You have computed the transverse optical (TO) phonon of zinc-blende InAs and want one measured number to hold it to. Which should it be? Three papers offer four candidates, all within 2.0 cm⁻¹ of one another.

| quantity | paper | description | value | conditions | method and sample |
| --- | --- | --- | --- | --- | --- |
| Transverse optical (TO) phonon at the zone centre (cm⁻¹) | [1] | TO phonon, (110) backscattering | 217.4 | room temperature | polarized micro-Raman, 532 nm; bulk reference crystal |
|  | [2] | TO phonon at Gamma | ≈218.7 | room temperature | micro-Raman backscattering, 514.5 nm; bulk InAs (111) substrate |
|  | [2], nominal | TO frequency used as InAs input parameter in surface-phonon model | 216.7 | – | Parameter inserted in the cylinder surface-mode calculation; not derived in the text |
|  | [3] | TO mode at zone centre, backscattering from (110) | 217.2 | room temperature | polarised micro-Raman, 514.5 nm; bulk InAs (110) reference single crystal |

The lowest can be set aside. The 216.7 cm⁻¹ in [2] is an input to a model of surface phonons. It lies 2.0 cm⁻¹ below the bulk line measured in the same work and close to that paper's nanowire line at 216.2 cm⁻¹. The nanowire lines themselves, 216.2 in [2] and 215.8 cm⁻¹ in [3], are no targets for an ideal crystal either, because the wires are full of twins and stacking faults.

The 217.2 cm⁻¹ in [3] needs more care. It carries a reference mark, although the authors also measured a bulk (110) crystal, whose polarisation pattern confirms the TO assignment. The paper puts the downshift of its nanowire at about 2 to 3 cm⁻¹, yet 217.2 less 215.8 is only 1.4. With the bulk line of [2] in its place the difference would be 2.9. As we read it, 217.2 may be a borrowed value and the crystal's own line may have lain higher, but that is conjecture: the wire's line is 14 cm⁻¹ wide, and the 2 to 3 may be no more than a loose figure. Papers [2] and [3] also share authors and a growth recipe, so they are not two independent votes.

That leaves 217.4 cm⁻¹ in [1] and about 218.7 cm⁻¹ in [2], each measured by its authors at room temperature. In favour of [1], its scale is tied to the silicon line at 520.7 cm⁻¹, with 0.44 cm⁻¹ to a pixel, and the (110) geometry admits the TO mode and forbids the longitudinal (LO) one. Against it stands the sample. The text calls it bulk InAs, but the only InAs entry in the sample list belongs to a series grown as layers on GaSb. InAs held to the GaSb lattice would be stretched, and [1] estimates that this would lower the LO line from 238.5 to about 236.4 cm⁻¹. The authors take 238.5 as the unstrained value, but a reference cannot test itself.

The LO lines give a hint. Paper [2] finds 241.0 cm⁻¹, which is 2.5 above [1], while its TO is higher by only about half as much. A constant offset between the two wavenumber scales would move both lines equally, so it explains the pattern only in part. Some remaining strain in the sample of [1] would have the right sign. So would free carriers in the crystal of [2], which can raise an LO line and leave the TO alone. Nothing in the papers settles it.

Laser heating also lowers the line. In [1] a tenfold increase over the 0.22 mW used for the measurements typically cost about 1.5 cm⁻¹. Paper [2], which has the highest line, worked at only 0.05 mW, and both [1] and [2] regarded heating as avoided at their chosen powers. The single wires in [3] were measured at 2.5 mW, although its authors laid them on graphite, saw no shift at 0.05 mW in a power series and regard heating as reduced. If the bulk crystal saw the same power it could read low, though a solid crystal sheds heat better than a thin layer.

My choice for a room-temperature benchmark is 217.4 cm⁻¹, with the range up to 218.7 kept as its uncertainty. For a static, harmonic crystal it is better treated as a floor. Strain and heating, if present, have pushed readings down, and warming does so in any case: [2] saw the TO line of its nanowires fall with temperature and explains this by lattice expansion.

The four levels were chosen for what they do to bonds. LDA tends to make them short and PBE long and soft, PBEsol is meant to correct the lattice constant, and r2SCAN adds the kinetic-energy density in the hope of doing better on both counts.

| quantity | measured range | level | computed | place |
| --- | --- | --- | --- | --- |
| Transverse optical (TO) phonon at the zone centre (cm⁻¹) | 217.2 to ≈218.7 | LDA | 212.8 | −4.4 (−2.0 %) |
|  |  | PBE | 197.2 | −20.0 (−9.2 %) |
|  |  | PBEsol | 207.0 | −10.2 (−4.7 %) |
|  |  | r2SCAN | 210.1 | −7.1 (−3.3 %) |

Range: measured and cited values, without nominal or rough ones where firmer ones exist. Place: inside the range, or computed less its nearer end; for a wide or divided range, computed less its lower / upper end.

Settings of the self-consistent runs (cutoff, k mesh or basis, occupations): all levels: 600 eV, 10×10×10, gaussian 0.03 eV.

Against the chosen 217.4 cm⁻¹, LDA is 4.6 too low, r2SCAN 7.3, PBEsol 10.4 and PBE 20.2. Another choice of benchmark changes the sizes of the misses but no verdict. Moving from the lower to the upper end of the range takes LDA from 4.4 to 5.9 cm⁻¹ too low, r2SCAN from 7.1 to 8.6, PBEsol from 10.2 to 11.7 and PBE from 20.0 to 21.5. Every miss exceeds the 1.5 cm⁻¹ between the papers, and every one is on the low side, so a higher static target would only enlarge them. As run, PBE is clearly the furthest off. The order of the other three is less secure, for a reason that lies in the runs.

The r2SCAN calculation was done with VASP. It first relaxes the cell (`ISIF = 3`) and then displaces the atoms by 0.015 Å (`IBRION = 6`, `POTIM`).

Input file:

```
=== INCAR.step1 ===
SYSTEM = InAs
PREC     = Accurate       ! precision mode
ENCUT    = 600            ! plane-wave cutoff, eV
EDIFF    = 1E-8           ! SCF threshold, eV
ISMEAR   = 0              ! smearing method
SIGMA    = 0.03           ! smearing width, eV
LREAL    = .FALSE.        ! projectors in reciprocal space
LASPH    = .TRUE.         ! aspherical terms in the spheres
NELM     = 80             ! most SCF steps
ALGO     = Normal         ! electronic algorithm
ISIF     = 3              ! what is computed and relaxed
LWAVE    = .FALSE.        ! write WAVECAR
LCHARG   = .FALSE.        ! write CHGCAR
METAGGA  = R2SCAN         ! meta-GGA
LMIXTAU  = .TRUE.
IBRION   = 2              ! ionic algorithm
NSW      = 40             ! ionic steps
EDIFFG   = -0.002         ! ionic threshold
=== INCAR.step2 ===
SYSTEM = InAs
PREC     = Accurate       ! precision mode
ENCUT    = 600            ! plane-wave cutoff, eV
EDIFF    = 1E-8           ! SCF threshold, eV
ISMEAR   = 0              ! smearing method
SIGMA    = 0.03           ! smearing width, eV
LREAL    = .FALSE.        ! projectors in reciprocal space
LASPH    = .TRUE.         ! aspherical terms in the spheres
NELM     = 80             ! most SCF steps
ALGO     = Normal         ! electronic algorithm
ISIF     = 2              ! what is computed and relaxed
LWAVE    = .FALSE.        ! write WAVECAR
LCHARG   = .FALSE.        ! write CHGCAR
METAGGA  = R2SCAN         ! meta-GGA
LMIXTAU  = .TRUE.
IBRION   = 6              ! ionic algorithm
NFREE    = 2
POTIM    = 0.015          ! step
NSW      = 1              ! ionic steps
=== KPOINTS ===
Automatic mesh
0
G
  10 10 10
  0 0 0
=== POSCAR at the start ===
InAs
1.0
    0.0000000000      3.0551307112      3.0551307112
    3.0551307112      0.0000000000      3.0551307112
    3.0551307112      3.0551307112      0.0000000000
  In              As
     1     1
Direct
     0.0000000000000000    0.0000000000000000    0.0000000000000000
     0.2500000000000000    0.2500000000000000    0.2500000000000000
=== PAW datasets ===
In_d As (PBE set)
[the cell comes from an earlier relaxation]
```

Launched with:

```
cp INCAR.step1 INCAR
mpirun -np 1 vasp_std > vasp.out
cp CONTCAR POSCAR
cp INCAR.step2 INCAR
mpirun -np 1 vasp_std > vasp.out
```

Printed output ([...] marks what is left out):

```
--- OSZICAR ---
[last line of the first step]
   2 F= -.38062466E+02 E0= -.38062461E+02  d E =-.242240E-05
--- OUTCAR ---
 Subroutine INISYM returns: Found 24 space group operations
 Found     47 irreducible k-points:
   k-points           NKPTS =     47   k-points in BZ     NKDIM =     47   number of bands    NBANDS=     13
[...]
   1 f  =    6.298637 THz    39.575501 2PiTHz  210.099904 cm-1    26.049056 meV
   2 f  =    6.298637 THz    39.575501 2PiTHz  210.099904 cm-1    26.049056 meV
   3 f  =    6.298637 THz    39.575501 2PiTHz  210.099904 cm-1    26.049056 meV
   4 f/i=    0.000519 THz     0.003259 2PiTHz    0.017303 cm-1     0.002145 meV
   5 f/i=    0.000519 THz     0.003259 2PiTHz    0.017303 cm-1     0.002145 meV
   6 f/i=    0.000519 THz     0.003259 2PiTHz    0.017303 cm-1     0.002145 meV
```

Time: 23 min of wall time (23 min of CPU time) on 1 MPI rank of Intel Xeon Platinum 8488C (Sapphire Rapids), shared host; peak memory 0.44 GiB.

The result is the threefold line at 210.099904 cm⁻¹. The three acoustic modes below it are zero to within 0.02 cm⁻¹, as they should be. The optical line is threefold because the run contains no long-range electric field to lift the LO mode. Born charges and the electronic dielectric constant would be needed for that, and no linear-response run is available for meta-GGA levels. None of the four levels has a computed LO value here, so the LO lines of [1] and [2] serve only as evidence about the samples. The input also leaves out spin–orbit coupling, which should matter little for this mode. The runs took between 7.2 and 23 minutes of CPU time on unlike processors.

The cell is the first suspect for the misses, since each level was run at its own relaxed geometry. Against the bulk lattice constant of 6.0584 Å quoted in [1], which serves here only as the usual value, PBE is 2.2 % too long, r2SCAN 0.8 % and PBEsol 0.5 %, while LDA is 0.4 % too short. A longer cell softens the mode. With a Grüneisen parameter of about 1, a rough figure recalled for covalent semiconductors, the cell could account for well over half of the PBE miss, most of the r2SCAN one and perhaps a third of the PBEsol one. For LDA it has the wrong sign: the short cell should have raised the frequency, and the line still came out low.

By this rough reckoning, what remains is largest for LDA, PBE and PBEsol. These are the three levels at which the crystal has no gap on the mesh used, whereas real InAs is a semiconductor with a small one. They ran with a 10×10×10 mesh and a narrow smearing of 0.03 eV, settings chosen for a semiconductor and coarse for a metal. The false closing of the gap, the mesh, or both may therefore have softened the mode. r2SCAN is not wholly clear of this doubt, since its gap of 0.08 eV is less than three times the smearing. The pattern fits that conjecture without proving it, since functionals that make the bonds too soft would leave the same trace.

The LDA value deserves the most suspicion. With so short a cell, LDA would usually be expected to land near the measured line or above it, so a fault in the run should be considered before one in the functional. Repeating the LDA phonon calculation on denser meshes would show how far 212.8 cm⁻¹ depends on the mesh, and the PBE and PBEsol values need the same test. It would not cure a gap that the functional itself closes. Without that check, the 2.7 cm⁻¹ by which LDA comes closer than r2SCAN is no reason to prefer it, whichever paper supplies the benchmark.

Not tabled: 6 with no like computed quantity.

Papers:

[1] "Raman study of lattice vibrations in type II superlattice InAs/InAs1-xSbx" (2017, arXiv:1704.04770)  
[2] "Effect of growth temperature on the morphology and phonon properties of InAs nanowires on Si substrates" (2011, doi:10.1186/1556-276X-6-463)  
[3] "Raman study on zinc-blende single InAs nanowire grown on Si (111) substrate" (2013, doi:10.1186/1556-276X-8-27)

8 further measured values of the paper are not compared: no like quantity was computed, the conditions lie outside the computed range, the units could not be converted, or the value follows from others.
 